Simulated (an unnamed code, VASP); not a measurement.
**Cross-check of Si57O97 (amorphous SiO1.7) between VASP and the unnamed code**

Aim: how closely do two programs agree when they are given the same cell, functional and k mesh? The cell is taken from a series of runs on this material, whose earlier steps may have relaxed, scaled, displaced or heated it; both programs get it as it stands.

Method: plane waves, with VASP 6.6.1 beside it; PBEsol, in the unnamed code.

## 1. The structure

The cell holds 154 atoms: 57 Si and 97 O. Cell: a = 13.312 Å, b = 13.312 Å, c = 13.312 Å, α = 90.0°, β = 90.0°, γ = 90.0°. As first built, before any earlier steps moved the atoms or strained the cell (in the runner's words): 154 atoms (57 Si, 97 O) placed at random at 2.22 g/cm^3, melted at 5000 K for 10 ps at fixed volume with the Tersoff Si-O potential (Munetoh et al., Comput. Mater. Sci. 39, 334 (2007)). Quenched from 5000 K to 100 K at 300 K/ps and fixed volume, held 5 ps.

## 2. VASP: single point, PBEsol

With cell and atoms fixed, the geometry can't cause a difference; cores, projectors, grids and the points listed under the comparison can.

Lines of VASP's logs that name or quote its potential files are left out.

Contents of INCAR:

```
SYSTEM = Si57O97
PREC = Accurate
ENCUT = 600
EDIFF = 1E-06
NELM = 120
ISMEAR = 0
SIGMA = 0.05
LREAL = Auto
ALGO = Normal
GGA = PS
NBANDS = 512
LORBIT = 11
LWAVE = .FALSE.
LCHARG = .FALSE.
ISIF = 2
LASPH = .TRUE.
GGA_COMPAT = .FALSE.
```

Contents of POSCAR:

```
Si57O97
1.0
   13.3125000000      0.0000000000      0.0000000000
    0.0000000000     13.3125000000      0.0000000000
    0.0000000000      0.0000000000     13.3125000000
Si O
57 97
Direct
    0.2289600000      0.2421800000      0.1003600000
    0.6512500000      0.3345800000      0.2487300000
    0.1159600000      0.0407300000      0.1472000000
    0.7436800000      0.3410700000      0.5948600000
    0.6481300000      0.1390300000      0.6349500000
    0.7665900000      0.7555000000      0.5629000000
    0.2436100000      0.5470600000      0.1779900000
    0.4579300000      0.2191900000      0.1721400000
    0.9336000000      0.1705400000      0.3350500000
    0.9906700000      0.6091900000      0.7344900000
    0.0090700000      0.2024100000      0.0151400000
    0.6318000000      0.0854400000      0.1814800000
    0.4041300000      0.4048700000      0.5262200000
    0.5221700000      0.6438500000      0.0096800000
    0.6963400000      0.0725300000      0.8466600000
    0.1706100000      0.7161200000      0.6303700000
    0.5676800000      0.7093400000      0.6590900000
    0.3045300000      0.2800700000      0.8759200000
    0.5104800000      0.0841900000      0.3603200000
    0.4782300000      0.8628400000      0.2982500000
    0.1490400000      0.4012700000      0.7572600000
    0.3129000000      0.5540200000      0.6844700000
    0.9943500000      0.3873700000      0.4166700000
    0.3733700000      0.7398500000      0.1495500000
    0.2657500000      0.8199300000      0.3356700000
    0.8297400000      0.8979500000      0.8673300000
    0.8456600000      0.3362700000      0.9531900000
    0.7780200000      0.9275500000      0.2517800000
    0.0998300000      0.7219200000      0.2047000000
    0.3701400000      0.7152000000      0.5391900000
[... 118 atom lines left out ...]
    0.5491600000      0.8807800000      0.2003400000
    0.8337200000      0.5969500000      0.9693600000
    0.9761300000      0.7235700000      0.2220400000
    0.3142900000      0.7835400000      0.4496300000
    0.5348200000      0.4561900000      0.8086900000
    0.6123400000      0.5933000000      0.6754800000
```

Contents of KPOINTS:

```
Automatic mesh
0
Gamma
1 1 1
0 0 0
```

Potentials, in the order of the species: Si and O (PBE family, release 64).

Launch:

```console
export OMP_NUM_THREADS=3
mpirun -np 1 vasp_gam
```

Numbers of over 12 decimals in the logs are rounded to 6 here.

What it wrote:

```text
[banner, memory and clock lines left out]
running    1 mpi-ranks, on    1 nodes
[...]
Offloading initialized ...    1 GPUs detected
[...]
|                                                                             |
|               ----> ADVICE to this user running VASP <----                  |
|                                                                             |
|     You enforced a specific xc type in the INCAR file but a different       |
|     [... a line on the potential file left out ...]
|     I HOPE YOU KNOW WHAT YOU ARE DOING!                                     |
|                                                                             |

 LDA part: xc-table for (Slater+PW92), standard interpolation
 POSCAR, INCAR and KPOINTS ok, starting setup
[...]
entering main loop
       N       E                     dE             d eps       ncg     rms          rms(c)
DAV:   1     0.782450773085E+04    0.78245E+04   -0.50148E+05  1032   0.170E+03
DAV:   2    -0.503025401388E+03   -0.83275E+04   -0.80785E+04  1272   0.383E+02
DAV:   3    -0.127307616151E+04   -0.77005E+03   -0.76011E+03  1224   0.121E+02
DAV:   4    -0.129255660051E+04   -0.19480E+02   -0.19250E+02  1208   0.200E+01
[...]
DAV:  24    -0.114389982907E+04   -0.64490E-05   -0.66093E-06   976   0.405E-03    0.500E-03
DAV:  25    -0.114389983137E+04   -0.22985E-05   -0.45157E-06   896   0.315E-03    0.281E-03
DAV:  26    -0.114389983227E+04   -0.89682E-06   -0.16828E-06   800   0.163E-03
   1 F= -.11438998E+04 E0= -.11438715E+04  d E =-.566665E-01
```

Parts of OUTCAR (step 2):

```text
  Total       57.7892773     38.8520835     32.5790187     16.8290599      0.3982082    -15.6812676
  in kB       39.2445166     26.3843278     22.1243092     11.4285617      0.2704219    -10.6490995
  external PRESSURE =      29.2510512 kB  Pullay stress =       0.0000000 kB

  FREE ENERGIE OF THE ION-ELECTRON SYSTEM (eV)
  ---------------------------------------------------
  free  energy   TOTEN  =     -1143.8998322652 eV

  energy  without entropy=    -1143.8431657385  energy(sigma->0) =    -1143.87149900

[... 3 further parts left out ...]
[key lines of the parts left out:]
E-fermi :   4.7714
```

The run ends at a pressure of 2.93 GPa, with forces up to 6.3 eV/Å.

## 3. The unnamed code: single point, PBEsol

The unnamed code runs on its default PAW (the set named soft_2) files.

The same cell, functional, mesh and smearing now go to the unnamed code, which takes its cutoff from its data sets.

Contents of input.yaml:

```yaml
crystal:
  lattice:
    - [13.3125, 0.0, 0.0]
    - [0.0, 13.3125, 0.0]
    - [0.0, 0.0, 13.3125]
  atoms:
    - { symbol: Si, position: [0.22896, 0.24218, 0.10036] }
    - { symbol: Si, position: [0.65125, 0.33458, 0.24873] }
    - { symbol: Si, position: [0.11596, 0.04073, 0.1472] }
    - { symbol: Si, position: [0.74368, 0.34107, 0.59486] }
    - { symbol: Si, position: [0.64813, 0.13903, 0.63495] }
    - { symbol: Si, position: [0.76659, 0.7555, 0.5629] }
    - { symbol: Si, position: [0.24361, 0.54706, 0.17799] }
    - { symbol: Si, position: [0.45793, 0.21919, 0.17214] }
    - { symbol: Si, position: [0.9336, 0.17054, 0.33505] }
    - { symbol: Si, position: [0.99067, 0.60919, 0.73449] }
    - { symbol: Si, position: [0.00907, 0.20241, 0.01514] }
    - { symbol: Si, position: [0.6318, 0.08544, 0.18148] }
    - { symbol: Si, position: [0.40413, 0.40487, 0.52622] }
    - { symbol: Si, position: [0.52217, 0.64385, 0.00968] }
    - { symbol: Si, position: [0.69634, 0.07253, 0.84666] }
    - { symbol: Si, position: [0.17061, 0.71612, 0.63037] }
    - { symbol: Si, position: [0.56768, 0.70934, 0.65909] }
    - { symbol: Si, position: [0.30453, 0.28007, 0.87592] }
    - { symbol: Si, position: [0.51048, 0.08419, 0.36032] }
    - { symbol: Si, position: [0.47823, 0.86284, 0.29825] }
    - { symbol: Si, position: [0.14904, 0.40127, 0.75726] }
    - { symbol: Si, position: [0.3129, 0.55402, 0.68447] }
    - { symbol: Si, position: [0.99435, 0.38737, 0.41667] }
    - { symbol: Si, position: [0.37337, 0.73985, 0.14955] }
    - { symbol: Si, position: [0.26575, 0.81993, 0.33567] }
    - { symbol: Si, position: [0.82974, 0.89795, 0.86733] }
    - { symbol: Si, position: [0.84566, 0.33627, 0.95319] }
    - { symbol: Si, position: [0.77802, 0.92755, 0.25178] }
    - { symbol: Si, position: [0.09983, 0.72192, 0.2047] }
    - { symbol: Si, position: [0.37014, 0.7152, 0.53919] }
[... 118 atom lines left out ...]
    - { symbol: O, position: [0.54916, 0.88078, 0.20034] }
    - { symbol: O, position: [0.83372, 0.59695, 0.96936] }
    - { symbol: O, position: [0.97613, 0.72357, 0.22204] }
    - { symbol: O, position: [0.31429, 0.78354, 0.44963] }
    - { symbol: O, position: [0.53482, 0.45619, 0.80869] }
    - { symbol: O, position: [0.61234, 0.5933, 0.67548] }
kpoints:
  mp_grid: { grid: [1, 1, 1] }
hamiltonian:
  xc: pbesol
scf:
  occupations: { method: gaussian, width: 0.05 }
output:
  forces: true
  stress: true
  populations: true
  dos:
    method: { smearing: { sigma: 0.1 } }
    de: 0.1
    projected: { site_lists: { O: [O], Si: [Si] } }
  eigenvalues: true
  write_density: true
  write_potential: true
  volumetric_format: npy
```

Launch:

```console
dft run input.yaml --threads 8 --pin off --max-ram 15872MiB --backend cpu --events-out ev --progress --plain --runs-dir out
```

What it wrote:

```text
Engine: dft, aarch64-unknown-linux-gnu
Pseudopotentials: kind: paw
Pseudopotential: Si, paw, valence charge 4, recommended cutoff 420 eV (normal), Si.paw
Pseudopotential: O, paw, valence charge 6, recommended cutoff 420 eV (normal), O.paw
Functional definition: PBEsol
  exchange = pbesol_x
  correlation = pbesol_c
Crystal: 154 atoms, lattice volume = 2359.277 Å³
Basis set: ecut = 420 eV, 46297 PW (Γ), exchange–correlation on 180×180×180 points (8 copies of the dense FFT grid, shifted against one another)
Bands: 559, of which v1, the nominal top of the filled ones, is band 405 counted from 1 (404 counted from 0)
Symmetry: 1 space group operations
Space group: P1 (ITA 1), of the structure as read, at distance tolerance 1.3e-4 Å
k-points: 1
Non-local potential: Si, projectors of the file, l = 0: 2, l = 1: 2, l = 2: 2
Non-local potential: O, projectors of the file, l = 0: 2, l = 1: 2, l = 2: 1
PAW form: soft (Blöchl's): semilocal exchange-correlation on the pseudo side does not see the compensation charge
PAW frozen core: Si, regenerated for the run's functional, and the local potential with it (the file was generated under x = pbe(κ = 0.804, μ = 0.219515), c = pbe(β = 0.066725))
PAW frozen core: O, regenerated for the run's functional, and the local potential with it (the file was generated under x = pbe(κ = 0.804, μ = 0.219515), c = pbe(β = 0.066725))
PAW one-centre angular grid: Si, 110 points (default); XC on 64 Gauss nodes
PAW one-centre angular grid: O, 110 points (default); XC on 64 Gauss nodes
Initial density: superposition of atomic densities (neutral atoms: chi_scale 0, normalization atom), corrected by the library's trained network
Initial wavefunctions: pseudopotential atomic-orbital guess
Functional: x = pbesol(κ = 0.804, μ = 0.123457), c = pbesol(β = 0.046)
SCF iter   1: F=—  HF=-89893.872044 eV  |F-HF|=—  |Δ(HF+E_count)|=         —  Δρ=1.68e-2  dr2=1.88e1  ethr=1.77e-3  ⟨swp⟩=6.0  Hψ=2702  notcnv=0  defer=79
preconditioner: auto → LDOS  [insulator: Δε(μ)=0.158 eV  Ē_g=14.500 eV  σ=0.050 eV  W_gap=0.97  n_scr=460 (ndim 8)  ℏωp=21.4 eV  f_vac=0.197  D(μ)=4.24/eV (n_scr^D=6)  ε∞_Penn≈3.2  β→1.0]
SCF iter   2: F=—  HF=-89895.112658 eV  |F-HF|=—  |Δ(HF+E_count)|=    1.24e0  Δρ=2.17e-2  dr2=3.26e1  ethr=1.77e-3  ⟨swp⟩=3.0  Hψ=965  notcnv=0  defer=144
SCF iter   3: F=—  HF=-89891.694157 eV  |F-HF|=—  |Δ(HF+E_count)|=    3.42e0  Δρ=6.64e-3  dr2=4.02e0  ethr=1.77e-3  ⟨swp⟩=2.0  Hψ=651  notcnv=0  defer=144
SCF iter   4: F=—  HF=-89891.536123 eV  |F-HF|=—  |Δ(HF+E_count)|=   1.58e-1  Δρ=2.87e-3  dr2=8.91e-1  ethr=4.97e-4  ⟨swp⟩=2.0  Hψ=435  notcnv=0  defer=144
SCF iter   5: F=—  HF=-89891.514522 eV  |F-HF|=—  |Δ(HF+E_count)|=   2.16e-2  Δρ=1.72e-3  dr2=1.40e-1  ethr=1.10e-4  ⟨swp⟩=2.0  Hψ=440  notcnv=0  defer=144
SCF iter   6: F=—  HF=-89891.502850 eV  |F-HF|=—  |Δ(HF+E_count)|=   1.17e-2  Δρ=9.35e-4  dr2=8.43e-2  ethr=1.72e-5  ⟨swp⟩=3.0  Hψ=758  notcnv=0  defer=144
SCF iter   7: F=—  HF=-89891.501613 eV  |F-HF|=—  |Δ(HF+E_count)|=   1.24e-3  Δρ=5.18e-4  dr2=2.43e-2  ethr=1.04e-5  ⟨swp⟩=3.0  Hψ=651  notcnv=0  defer=140
SCF iter   8: F=—  HF=-89891.500738 eV  |F-HF|=—  |Δ(HF+E_count)|=   8.75e-4  Δρ=2.44e-4  dr2=3.95e-3  ethr=3.00e-6  ⟨swp⟩=2.0  Hψ=431  notcnv=0  defer=140
SCF iter   9: F=—  HF=-89891.500613 eV  |F-HF|=—  |Δ(HF+E_count)|=   1.26e-4  Δρ=1.73e-4  dr2=1.93e-3  ethr=4.87e-7  ⟨swp⟩=2.0  Hψ=435  notcnv=0  defer=140
SCF iter  10: F=—  HF=-89891.500514 eV  |F-HF|=—  |Δ(HF+E_count)|=   9.84e-5  Δρ=8.94e-5  dr2=5.30e-4  ethr=2.38e-7  ⟨swp⟩=2.0  Hψ=435  notcnv=0  defer=140
SCF iter  11: F=—  HF=-89891.500500 eV  |F-HF|=—  |Δ(HF+E_count)|=   1.43e-5  Δρ=5.59e-5  dr2=1.45e-4  ethr=6.55e-8  ⟨swp⟩=2.0  Hψ=433  notcnv=0  defer=140
SCF iter  12: F=—  HF=-89891.500482 eV  |F-HF|=—  |Δ(HF+E_count)|=   1.80e-5  Δρ=3.46e-5  dr2=5.42e-5  ethr=1.79e-8  ⟨swp⟩=2.0  Hψ=436  notcnv=0  defer=140
SCF iter  13: F=—  HF=-89891.500832 eV  |F-HF|=—  |Δ(HF+E_count)|=   3.50e-4  Δρ=1.93e-5  dr2=1.66e-5  ethr=6.69e-9  ⟨swp⟩=2.0  Hψ=717  notcnv=0  defer=140
SCF iter  14: F=—  HF=-89891.500831 eV  |F-HF|=—  |Δ(HF+E_count)|=   1.31e-6  Δρ=1.05e-5  dr2=5.55e-6  ethr=2.05e-9  ⟨swp⟩=3.0  Hψ=787  notcnv=0  defer=140
SCF iter  15: F=—  HF=-89891.500830 eV  |F-HF|=—  |Δ(HF+E_count)|=   3.87e-7  Δρ=6.88e-6  dr2=2.06e-6  ethr=6.86e-10  ⟨swp⟩=2.0  Hψ=733  notcnv=0  defer=140
SCF iter  16: F=—  HF=-89891.500830 eV  |F-HF|=—  |Δ(HF+E_count)|=   1.71e-7  Δρ=3.72e-6  dr2=5.06e-7  ethr=2.55e-10  ⟨swp⟩=2.0  Hψ=732  notcnv=0  defer=140
SCF iter  17: F=—  HF=-89891.500830 eV  |F-HF|=—  |Δ(HF+E_count)|=   4.41e-8  Δρ=2.36e-6  dr2=1.73e-7  ethr=6.25e-11  ⟨swp⟩=2.0  Hψ=438  notcnv=0  defer=140
SCF iter  18: F=-89891.500830 eV  HF=-89891.500830 eV  |F-HF|=3.11e-8  |Δ(HF+E_count)|=   6.77e-9  Δρ=1.45e-6  dr2=5.84e-8  ethr=1.23e-11  ⟨swp⟩=19.0  Hψ=4690  notcnv=0
[...]
--- Löwdin populations: 154 sites ---
  site symbol       q [e]
     0     Si      2.4136
     1     Si      2.2648
     2     Si      2.3040
     3     Si      2.4593
     4     Si      2.4249
     5     Si      2.5163
     6     Si      2.7228
     7     Si      2.3482
     8     Si      2.3234
     9     Si      2.6716
    10     Si      2.4325
    11     Si      2.9264
    12     Si      2.2659
    13     Si      2.4352
    14     Si      2.8831
    15     Si      2.3357
    16     Si      2.9737
    17     Si      2.2739
    18     Si      2.3003
    19     Si      2.3381
    20     Si      2.5421
    21     Si      2.4057
    22     Si      2.6273
    23     Si      2.5377
[...]
146      O      6.7768
   147      O      6.7249
   148      O      6.7484
   149      O      6.7370
   150      O      6.7496
   151      O      6.7127
   152      O      6.7680
   153      O      6.7596
  spilling = 0.015140 (of n_electrons = 810.000000)
```

Run time: 47 s. Hardware: 8 threads of Arm Neoverse V1, shared host; peak memory 3.4 GiB.

## 4. Side by side

Known differences besides the potentials themselves: the cutoff is 420 eV in the unnamed code and 600 eV in VASP (PREC = Accurate, projectors in real space); the unnamed code makes its cores anew for this functional, VASP keeps those of its PBE data sets. Total energies have different zeros and are not compared.

Both answers:

```
      quantity  unnamed  VASP  difference
pressure (GPa)    2.65  2.93       -0.28
```

Forces on 9 of the 154 atoms, those with the largest forces and the largest differences (eV/Å; atoms numbered as in POSCAR):

```
atom         unnamed x, y, z            VASP x, y, z
 Si7  -0.266, -1.859, -2.955  -0.251, -1.936, -3.046
Si11    5.157, -1.843, 1.130    5.121, -1.797, 1.102
Si12   0.332, -1.406, -6.065   0.239, -1.428, -6.124
Si14   0.774, -2.943, -2.784   0.771, -2.909, -2.693
Si15     3.486, 1.493, 2.279     3.574, 1.472, 2.307
 O93    -3.262, 3.098, 1.812    -3.244, 3.084, 1.818
O119   -3.329, -1.787, 2.211   -3.353, -1.794, 2.220
O126    -2.055, 1.646, 4.161    -2.101, 1.654, 4.197
O140   -2.282, -0.515, 4.044   -2.299, -0.508, 4.073
```

The forces differ by 27 meV/Å r.m.s., which is 2.0 % of the r.m.s. force of 1.389 eV/Å (both taken over all components).

## 5. Outcome

* r.m.s. force difference (single point, PBEsol): 2.0 % of the r.m.s. force

The r.m.s. force difference is 2.0 % of the r.m.s. force (single point, PBEsol), within the 3 % picked in this series as the mark of a large difference. How closely two codes agree says nothing of how well the functional describes the real material.

[Lines on the potential files, build, host, timing and source positions are cut from VASP's logs without a mark.]

[Logs are printed without paths, hosts, clocks, repeated set-up lines and the standing remarks that a program may print on its own settings, such as how far it seeks lower states.]

[Hosts, paths, dates, database ids (printed as entryN), source tags and the programs' standing remarks are cut or masked in the printed files.]

[VASP runs that did not converge can be left out without a line of their own.]
